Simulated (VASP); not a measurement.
# Zn16HO16 (a cell with a defect) in VASP: a series of runs

Runs on Zn16HO16 (a cell with a defect). Level: HSE06. Tasks: single point.

Everything below comes from runs of VASP 6.6.1. Logs are shortened: lines on timing, memory, paths and dates and some standing lists are left out, and cuts for length are marked.

### Step 1. The cell of the first run

The cell holds a defect, 33 atoms: a = 6.559 Å, b = 6.559 Å, c = 10.587 Å, α = 90.00°, β = 90.00°, γ = 120.00°.

### Step 2. Single point, HSE06

POSCAR reads:

```
Zn16HO16
1.0
    6.5590399400      0.0000000000      0.0000000000
   -3.2795199700      5.6802952100      0.0000000000
    0.0000000000      0.0000000000     10.5865021100
Zn O H
16 16 1
Direct
    0.1662286340      0.3325417710      0.2509164850
    0.3162044720      0.1580671840     -0.0073163330
    0.1695924240      0.3393932070      0.7500102150
    0.3148721460      0.1574237210      0.5105722280
    0.1662162730      0.8336013830      0.2509243840
    0.3332193110      0.6665727090      0.0047677300
    0.1696008820      0.8301546870      0.7500235970
    0.3331800420      0.6665717630      0.4977075840
    0.6666411340      0.3332452720      0.1702632930
    0.8417553050      0.1580391860     -0.0073550500
    0.6665259590      0.3332409550      0.7579564520
    0.8422668440      0.1574773970      0.5105031970
    0.6672571780      0.8335822800      0.2509092200
    0.8417389220      0.6836199200     -0.0073381360
    0.6603859780      0.8301767860      0.7499962470
    0.8422938000      0.6848171980      0.5105369630
    0.3278754740      0.1638941620      0.1831000270
    0.1646292790      0.3294893990      0.4390524980
    0.3347981310      0.1673727630      0.6955516900
    0.1690536730      0.3382044510      0.9358886830
    0.3332179650      0.6665745970      0.1923645250
    0.1646350370      0.8351096580      0.4390614400
    0.3331950850      0.6665749460      0.6834058860
    0.1690401890      0.8307703340      0.9359029980
    0.8359834090      0.1638313380      0.1830437710
    0.6664274640      0.3332391590      0.4635456180
    0.8323792470      0.1673961930      0.6955002920
    0.6665721550      0.3332420310      0.9554478240
    0.8359525660      0.6720069300      0.1830698960
    0.6702644950      0.8351199690      0.4390455780
    0.8323884570      0.6649529360      0.6955257760
    0.6615804180      0.8307481280      0.9358739490
    0.6662577730      0.3332347540      0.4002691870
```

INCAR.step1 reads:

```
SYSTEM = Zn16HO16
PREC = Accurate
ENCUT = 520
EDIFF = 1E-5
ISMEAR = -1
SIGMA = 0.01
LREAL = Auto
LASPH = .TRUE.
NELM = 60
ALGO = Normal
ISIF = 2
LWAVE = .TRUE.
LCHARG = .FALSE.
NBANDS = 166
GGA = PE
NELECT = 288.0
LUSENCCL = .FALSE.
```

INCAR.step2 reads:

```
SYSTEM = Zn16HO16
PREC = Accurate
ENCUT = 520
EDIFF = 1E-6
ISMEAR = -1
SIGMA = 0.01
LREAL = Auto
LASPH = .TRUE.
NELM = 60
ALGO = Normal
ISIF = 2
LWAVE = .FALSE.
LCHARG = .FALSE.
GGA = PE
LHFCALC = .TRUE.
HFSCREEN = 0.2079
PRECFOCK = Fast
NBANDS = 166
ISTART = 1
NELECT = 288.0
LUSENCCL = .FALSE.
```

KPOINTS reads:

```
regular mesh
0
G
  1 1 1
  0 0 0
```

Potentials or basis: VASP PAW PBE potentials, release 64 (Zn, O, H).

The run is started by

```
$ cat potpaw_PBE.64/Zn/POTCAR potpaw_PBE.64/O/POTCAR potpaw_PBE.64/H/POTCAR > POTCAR
$ cp INCAR.step1 INCAR
$ mpirun -np 1 vasp_gam > vasp.out
$ cp INCAR.step2 INCAR
$ mpirun -np 1 vasp_gam > vasp.out
```

OUTCAR:

```text
SYSTEM = Zn16HO16
   PREC = Accurate
   ENCUT = 520
   EDIFF = 1E-6
   ISMEAR = -1
   LREAL = Auto
   LASPH = .TRUE.
   NELM = 60
   ISIF = 2
   GGA = PE
   LHFCALC = .TRUE.
   HFSCREEN = 0.2079
   PRECFOCK = Fast
   ISTART = 1
   NELECT = 288.0

 ion  position               nearest neighbor table
   1  0.166  0.333  0.251-  18 1.99  21 2.00  25 2.01  17 2.01
   2  0.316  0.158  0.993-  24 1.96  20 1.96  17 2.02  28 2.03   9 2.74
   3  0.170  0.339  0.750-  20 1.97  23 1.99  19 2.00  27 2.00
   4  0.315  0.157  0.511-  19 1.96  22 1.98  18 1.98  26 2.06
   5  0.166  0.834  0.251-  22 1.99  21 2.00  29 2.01  17 2.01
   6  0.333  0.667  0.005-  21 1.99  24 2.00  20 2.00  32 2.00
   7  0.170  0.830  0.750-  24 1.97  23 1.99  19 2.00  31 2.00
   8  0.333  0.667  0.498-  23 1.97  22 2.01  18 2.01  30 2.01
   9  0.667  0.333  0.170-  25 1.93  29 1.93  17 1.93  28 2.27  10 2.74  14 2.74   2 2.74
  10  0.842  0.158  0.993-  20 1.96  32 1.96  25 2.02  28 2.03   9 2.74
  11  0.667  0.333  0.758-  19 2.00  31 2.00  27 2.00  28 2.09
  12  0.842  0.157  0.511-  27 1.96  18 1.98  30 1.98  26 2.06
  13  0.667  0.834  0.251-  30 1.99  21 2.00  25 2.01  29 2.01
  14  0.842  0.684  0.993-  24 1.96  32 1.96  29 2.02  28 2.03   9 2.74
  15  0.660  0.830  0.750-  32 1.97  23 1.99  31 2.00  27 2.00
  16  0.842  0.685  0.511-  31 1.96  22 1.98  30 1.98  26 2.06
  17  0.328  0.164  0.183-   9 1.93   1 2.01   5 2.01   2 2.02
  18  0.165  0.329  0.439-  12 1.98   4 1.98   1 1.99   8 2.01
  19  0.335  0.167  0.696-   4 1.96  11 2.00   7 2.00   3 2.00
  20  0.169  0.338  0.936-  10 1.96   2 1.96   3 1.97   6 2.00
  21  0.333  0.667  0.192-   6 1.99   1 2.00   5 2.00  13 2.00
  22  0.165  0.835  0.439-  16 1.98   4 1.98   5 1.99   8 2.01
  23  0.333  0.667  0.683-   8 1.97  15 1.99   3 1.99   7 1.99
  24  0.169  0.831  0.936-  14 1.96   2 1.96   7 1.97   6 2.00
  25  0.836  0.164  0.183-   9 1.93  13 2.01   1 2.01  10 2.02
  26  0.666  0.333  0.464-  33 0.67   4 2.06  16 2.06  12 2.06
  27  0.832  0.167  0.696-  12 1.96  11 2.00  15 2.00   3 2.00
  28  0.667  0.333  0.955-   2 2.03  14 2.03  10 2.03  11 2.09   9 2.27
  29  0.836  0.672  0.183-   9 1.93  13 2.01   5 2.01  14 2.02
  30  0.670  0.835  0.439-  12 1.98  16 1.98  13 1.99   8 2.01
  31  0.832  0.665  0.696-  16 1.96  11 2.00  15 2.00   7 2.00
  32  0.662  0.831  0.936-  10 1.96  14 1.96  15 1.97   6 2.00
  33  0.666  0.333  0.400-  26 0.67

 -----------------------------------------------------------------------------
|                                                                             |
|           W    W    AA    RRRRR   N    N  II  N    N   GGGG   !!!           |
|           W    W   A  A   R    R  NN   N  II  NN   N  G    G  !!!           |
|           W    W  A    A  R    R  N N  N  II  N N  N  G       !!!           |
|           W WW W  AAAAAA  RRRRR   N  N N  II  N  N N  G  GGG   !            |
|           WW  WW  A    A  R   R   N   NN  II  N   NN  G    G                |
|           W    W  A    A  R    R  N    N  II  N    N   GGGG   !!!           |
|                                                                             |
|     The distance between some ions is very small. Please check the          |
|     nearest-neighbor list in the OUTCAR file.                               |
|     I HOPE YOU KNOW WHAT YOU ARE DOING!                                     |
|                                                                             |
 -----------------------------------------------------------------------------

  LATTYP: Found a hexagonal cell.
 ALAT       =     6.5590399400
 C/A-ratio  =     1.6140322680

  Lattice vectors:

 A1 = (   6.5590399400,   0.0000000000,   0.0000000000)
 A2 = (  -3.2795199700,   5.6802952100,   0.0000000000)
 A3 = (   0.0000000000,   0.0000000000,  10.5865021100)

Analysis of symmetry for initial positions (statically):
=====================================================================
 Subroutine PRICEL returns:
 Original cell was already a primitive cell.

 Routine SETGRP: Setting up the symmetry group for a
 hexagonal supercell.

 Subroutine GETGRP returns: Found  1 space group operations
 (whereof  1 operations were pure point group operations)
 out of a pool of 24 trial point group operations.

The static configuration has the point symmetry C_1 .

Analysis of symmetry for dynamics (positions and initial velocities):
=====================================================================
 Subroutine PRICEL returns:
 Original cell was already a primitive cell.

 Routine SETGRP: Setting up the symmetry group for a
 hexagonal supercell.

 Subroutine GETGRP returns: Found  1 space group operations
 (whereof  1 operations were pure point group operations)
 out of a pool of 24 trial point group operations.

The dynamic configuration has the point symmetry C_1 .

 Subroutine INISYM returns: Found  1 space group operations
 (whereof  1 operations are pure point group operations),
 and found     1 'primitive' translations

----------------------------------------------------------------------------------------

                                     Primitive cell

  volume of cell :     394.4243

  direct lattice vectors                    reciprocal lattice vectors
     6.559039940  0.000000000  0.000000000     0.152461337  0.088023594 -0.000000000
    -3.279519970  5.680295210  0.000000000     0.000000000  0.176047188  0.000000000
     0.000000000  0.000000000 10.586502110     0.000000000 -0.000000000  0.094459907

  length of vectors
     6.559039940  6.559039938 10.586502110     0.176047188  0.176047188  0.094459907

  position of ions in fractional coordinates (direct lattice)
     0.166228634  0.332541771  0.250916485
     0.316204472  0.158067184  0.992683667
     0.169592424  0.339393207  0.750010215
     0.314872146  0.157423721  0.510572228
     0.166216273  0.833601383  0.250924384
     0.333219311  0.666572709  0.004767730
[... 25 lines left out ...]
     0.661580418  0.830748128  0.935873949
     0.666257773  0.333234754  0.400269187

  ion indices of the primitive-cell ions
   primitive index   ion index
                 1           1
                 2           2
                 3           3
                 4           4
                 5           5
                 6           6
[... 25 lines left out ...]
                32          32
                33          33

----------------------------------------------------------------------------------------

 KPOINTS: regular mesh

Automatic generation of k-mesh.
 Grid dimensions read from file:
 generate k-points for:    1    1    1

 Generating k-lattice:

  Cartesian coordinates                     Fractional coordinates (reciprocal lattice)
     0.152461337  0.088023594 -0.000000000     1.000000000 -0.000000000  0.000000000
     0.000000000  0.176047188  0.000000000     0.000000000  1.000000000  0.000000000
     0.000000000 -0.000000000  0.094459907     0.000000000  0.000000000  1.000000000

  Length of vectors
     0.176047188  0.176047188  0.094459907

  Shift w.r.t. Gamma in fractional coordinates (k-lattice)
     0.000000000  0.000000000  0.000000000

 Subroutine IBZKPT returns following result:
 ===========================================

 Found      1 irreducible k-points:

 Following reciprocal coordinates:
            Coordinates               Weight
  0.000000  0.000000  0.000000      1.000000
   k-points           NKPTS =      1   k-points in BZ     NKDIM =      1   number of bands    NBANDS=    166
   number of dos      NEDOS =    301   number of ions     NIONS =     33
   total plane-waves  NPLWV = 200000
   dimension x,y,z NGX =    50 NGY =   50 NGZ =   80
   dimension x,y,z NGXF=   100 NGYF=  100 NGZF=  160
   ions per type =              16  16   1
   NGX,Y,Z   is equivalent  to a cutoff of  12.67, 12.67, 12.56 a.u.
   NGXF,Y,Z  is equivalent  to a cutoff of  25.35, 25.35, 25.13 a.u.
 SYSTEM =  Zn16HO16
   PREC   = accura    normal or accurate (medium, high low for compatibility)
   ISTART =      1    job   : 0-new  1-cont  2-samecut
   ICHARG =      0    charge: 1-file 2-atom 10-const
   ISPIN  =      1    spin polarized calculation?
   LNONCOLLINEAR =      F non collinear calculations
   LSORBIT =      F    spin-orbit coupling
   LASPH  =      T    aspherical Exc in radial PAW
   ENCUT  =  520.0 eV  38.22 Ry    6.18 a.u.  12.20 12.20 19.68*2*pi/ulx,y,z
   NELM   =     60;   NELMIN=  2; NELMDL=  0     # of ELM steps
   EDIFF  = 0.1E-05   stopping-criterion for ELM
   LREAL  =      T    real-space projection
   EDIFFG = 0.1E-04   stopping-criterion for IOM
   NSW    =      0    number of steps for IOM
   IBRION =     -1    ionic relax: 0-MD 1-quasi-New 2-CG
   NFREE  =      0    steps in history (QN), initial steepest desc. (CG)
   ISIF   =      2    stress and relaxation
   ISYM   =      3    0-nonsym 1-usesym 2-fastsym
   POTIM  = 0.5000    time-step for ionic-motion
   TEBEG  =    0.0;   TEEND  =   0.0 temperature during run
   PSTRESS=    0.0 pullay stress
   NELECT =     288.0000    total number of electrons
   NUPDOWN=      -1.0000    fix difference up-down
   EMIN   =  10.00;   EMAX   =-10.00  energy-range for DOS
   EFERMI =   0.00;   METHOD = LEGACY
   ISMEAR =    -1;   SIGMA  =   0.01  broadening in eV -4-tet -1-fermi 0-gaus
   EFERMI_NEDOS =   21; number of points for ismear=-14 and -15
   IALGO  =     38    algorithm
   IMIX   =      1    mixing-type and parameters
     AMIX     =   0.40;   BMIX     =  1.00
     AMIX_MAG =   1.60;   BMIX_MAG =  1.00
  volume/ion in A,a.u.               =      11.95        80.66
  Fermi-wavevector in a.u.,A,eV,Ry     =   1.474182  2.785800 29.568352  2.173213
  Thomas-Fermi vector in A             =   2.588984
   LORBIT       =      0    0 simple, 1 ext, 2 COOP (PROOUT), +10 PAW based schemes
   GGA     = PE    functional components
   LHFCALC =     T    Hartree Fock is set to
   PRECFOCK=fast      Normal, Fast or Accurate (Low or Medium for compatibility)
   ENCUT4O =  -1.0   cutoff for four orbital integrals eV
   NKREDX  =     1    reduce k-point grid by
   NKREDY  =     1    reduce k-point grid by
   NKREDZ  =     1    reduce k-point grid by
   AEXX    =    0.2500 exact exchange contribution
   HFSCREEN=    0.2079 screening length (either q_TF or 0.3 A-1)
   HFSCREENC=   0.2079 screening length for correlation (either q_TF or 0.3 A-1)
   ENCUTFOCK=  -1.0 apply spherical cutoff to Coloumb kernel
   IVDW    =     0    specifies the selected vdW correction
   LEPSILON=     F    determine dielectric tensor
   LRPA    =     F    only Hartree local field effects (RPA)
 non-spin polarized calculation
  energy-cutoff  :      520.00
  volume of cell :      394.42
 maximum number of plane-waves:      5306
 NGX is ok and might be reduce to    50
  NGX = 28; NGY = 28; NGZ = 42

 number of electron     288.0000095 magnetization

 Free energy of the ion-electron system (eV)
  ---------------------------------------------------
  ext. energy  EPLUGINS =         0.00000000
  ---------------------------------------------------
  free energy    TOTEN  =      -178.13572303 eV

  energy without entropy =     -178.13572303  energy(sigma->0) =     -178.13572303

 E-fermi :   0.0907     XC(G=0):  -8.6932

 val. band max:       -0.2204326622   @ k =   0.0000   0.0000   0.0000
 cond. band min:       2.2972110486   @ k =   0.0000   0.0000   0.0000
 fundamental gap:      2.5176437108
 Fermi energy:         0.0906518556

 k-point     1 :       0.0000    0.0000    0.0000
  band No.  band energies     occupation
      1     -24.3901      2.00000
      2     -19.3455      2.00000
      3     -19.0196      2.00000
      4     -18.9630      2.00000
      5     -18.7135      2.00000
      6     -18.7135      2.00000
[... 148 lines left out ...]
    155       7.5161      0.00000
    156       7.5565      0.00000
 [bands above 156 left out]

------------------------ aborting loop because EDIFF is reached ----------------------------------------

  FORCE on cell =-STRESS in cart. coord.  units (eV):
  Direction    XX          YY          ZZ          XY          YZ          ZX
  --------------------------------------------------------------------------------------
  -------------------------------------------------------------------------------------
  Total       -2.9445276     -2.9546732     23.5081138     -0.0045497      0.0013032      0.0442414
  in kB      -11.9608638    -12.0020760     95.4914958     -0.0184812      0.0052936      0.1797116
  external PRESSURE =      23.8428520 kB  Pullay stress =       0.0000000 kB

 VOLUME and BASIS-vectors are now :
 -----------------------------------------------------------------------------
  energy-cutoff  :      520.00
  volume of cell :      394.42
      direct lattice vectors                 reciprocal lattice vectors
     6.559039940  0.000000000  0.000000000     0.152461337  0.088023594 -0.000000000
    -3.279519970  5.680295210  0.000000000     0.000000000  0.176047188  0.000000000
     0.000000000  0.000000000 10.586502110     0.000000000 -0.000000000  0.094459907

 POSITION                                       TOTAL-FORCE (eV/Angst)
 -----------------------------------------------------------------------------------
     -0.00028      1.88894      2.65633         0.000263     -0.022909     -0.054180
      1.55561      0.89787     10.50905         0.004813      0.002838      0.021514
     -0.00068      1.92785      7.93998         0.000008     -0.004541      0.008974
      1.54898      0.89421      5.40517        -0.024336     -0.014065      0.087509
     -1.64359      4.73510      2.65641        -0.019704      0.011649     -0.054369
     -0.00044      3.78633      0.05047         0.000078      0.000221      0.008090
[... 25 lines left out ...]
      1.61488      4.71889      9.90763        -0.024858     -0.014042     -0.016657
      3.27716      1.89287      4.23745        -0.084663     -0.002030    -52.836878
 -----------------------------------------------------------------------------------
    total drift:                                0.000007      0.000990      0.006630

  FREE ENERGIE OF THE ION-ELECTRON SYSTEM (eV)
  ---------------------------------------------------
  free  energy   TOTEN  =      -178.1357230330 eV

  energy  without entropy=     -178.1357230330  energy(sigma->0) =     -178.13572303
```

Run time: 6.3 min. Hardware: 1 × NVIDIA H100 80GB with 1 thread of AMD EPYC 7R13 (Zen 3), shared host; peak memory 1.4 GiB.

What came out:

```
Free energy   : -178.1357 eV
Largest force : 52.837 eV/Å
```

Forces in eV/Å, atoms in the order of the input:
```
Zn    0.000  -0.023  -0.054
Zn    0.005   0.003   0.022
Zn    0.000  -0.005   0.009
Zn   -0.024  -0.014   0.088
Zn   -0.020   0.012  -0.054
Zn    0.000   0.000   0.008
Zn   -0.004   0.002   0.009
Zn    0.000   0.000   0.004
Zn   -0.001   0.000   0.233
Zn   -0.005   0.003   0.021
Zn    0.000   0.000   0.053
Zn    0.024  -0.014   0.088
Zn    0.020   0.011  -0.054
Zn    0.000  -0.006   0.022
Zn    0.004   0.002   0.009
Zn    0.000   0.028   0.088
O    -0.057  -0.033   0.041
O    -0.001   0.011   0.020
O    -0.002  -0.002  -0.017
O     0.000   0.030  -0.016
O     0.001   0.001   0.010
O     0.010  -0.007   0.020
O     0.000   0.000  -0.018
O     0.025  -0.014  -0.016
O     0.056  -0.033   0.042
O     0.086   0.002  52.339
O     0.002  -0.001  -0.017
O     0.000   0.000  -0.068
O     0.000   0.066   0.042
O    -0.010  -0.006   0.020
O     0.000   0.003  -0.017
O    -0.025  -0.014  -0.017
H    -0.085  -0.002 -52.837
```

Caveat: the k points lie up to 1.11 Å⁻¹ apart, too coarse for converged energies, forces and pressures; the cell carries a net charge on a neutralising background, which shifts energy and pressure; the cell is charged against a uniform background, so pressure and absolute levels hang on convention; atoms lie so close that the PAW spheres overlap strongly, which falsifies energies and pressures; the PAW data sets were made with another functional, which shifts forces and pressure a little.

(Part 1 of 3 ends here.)
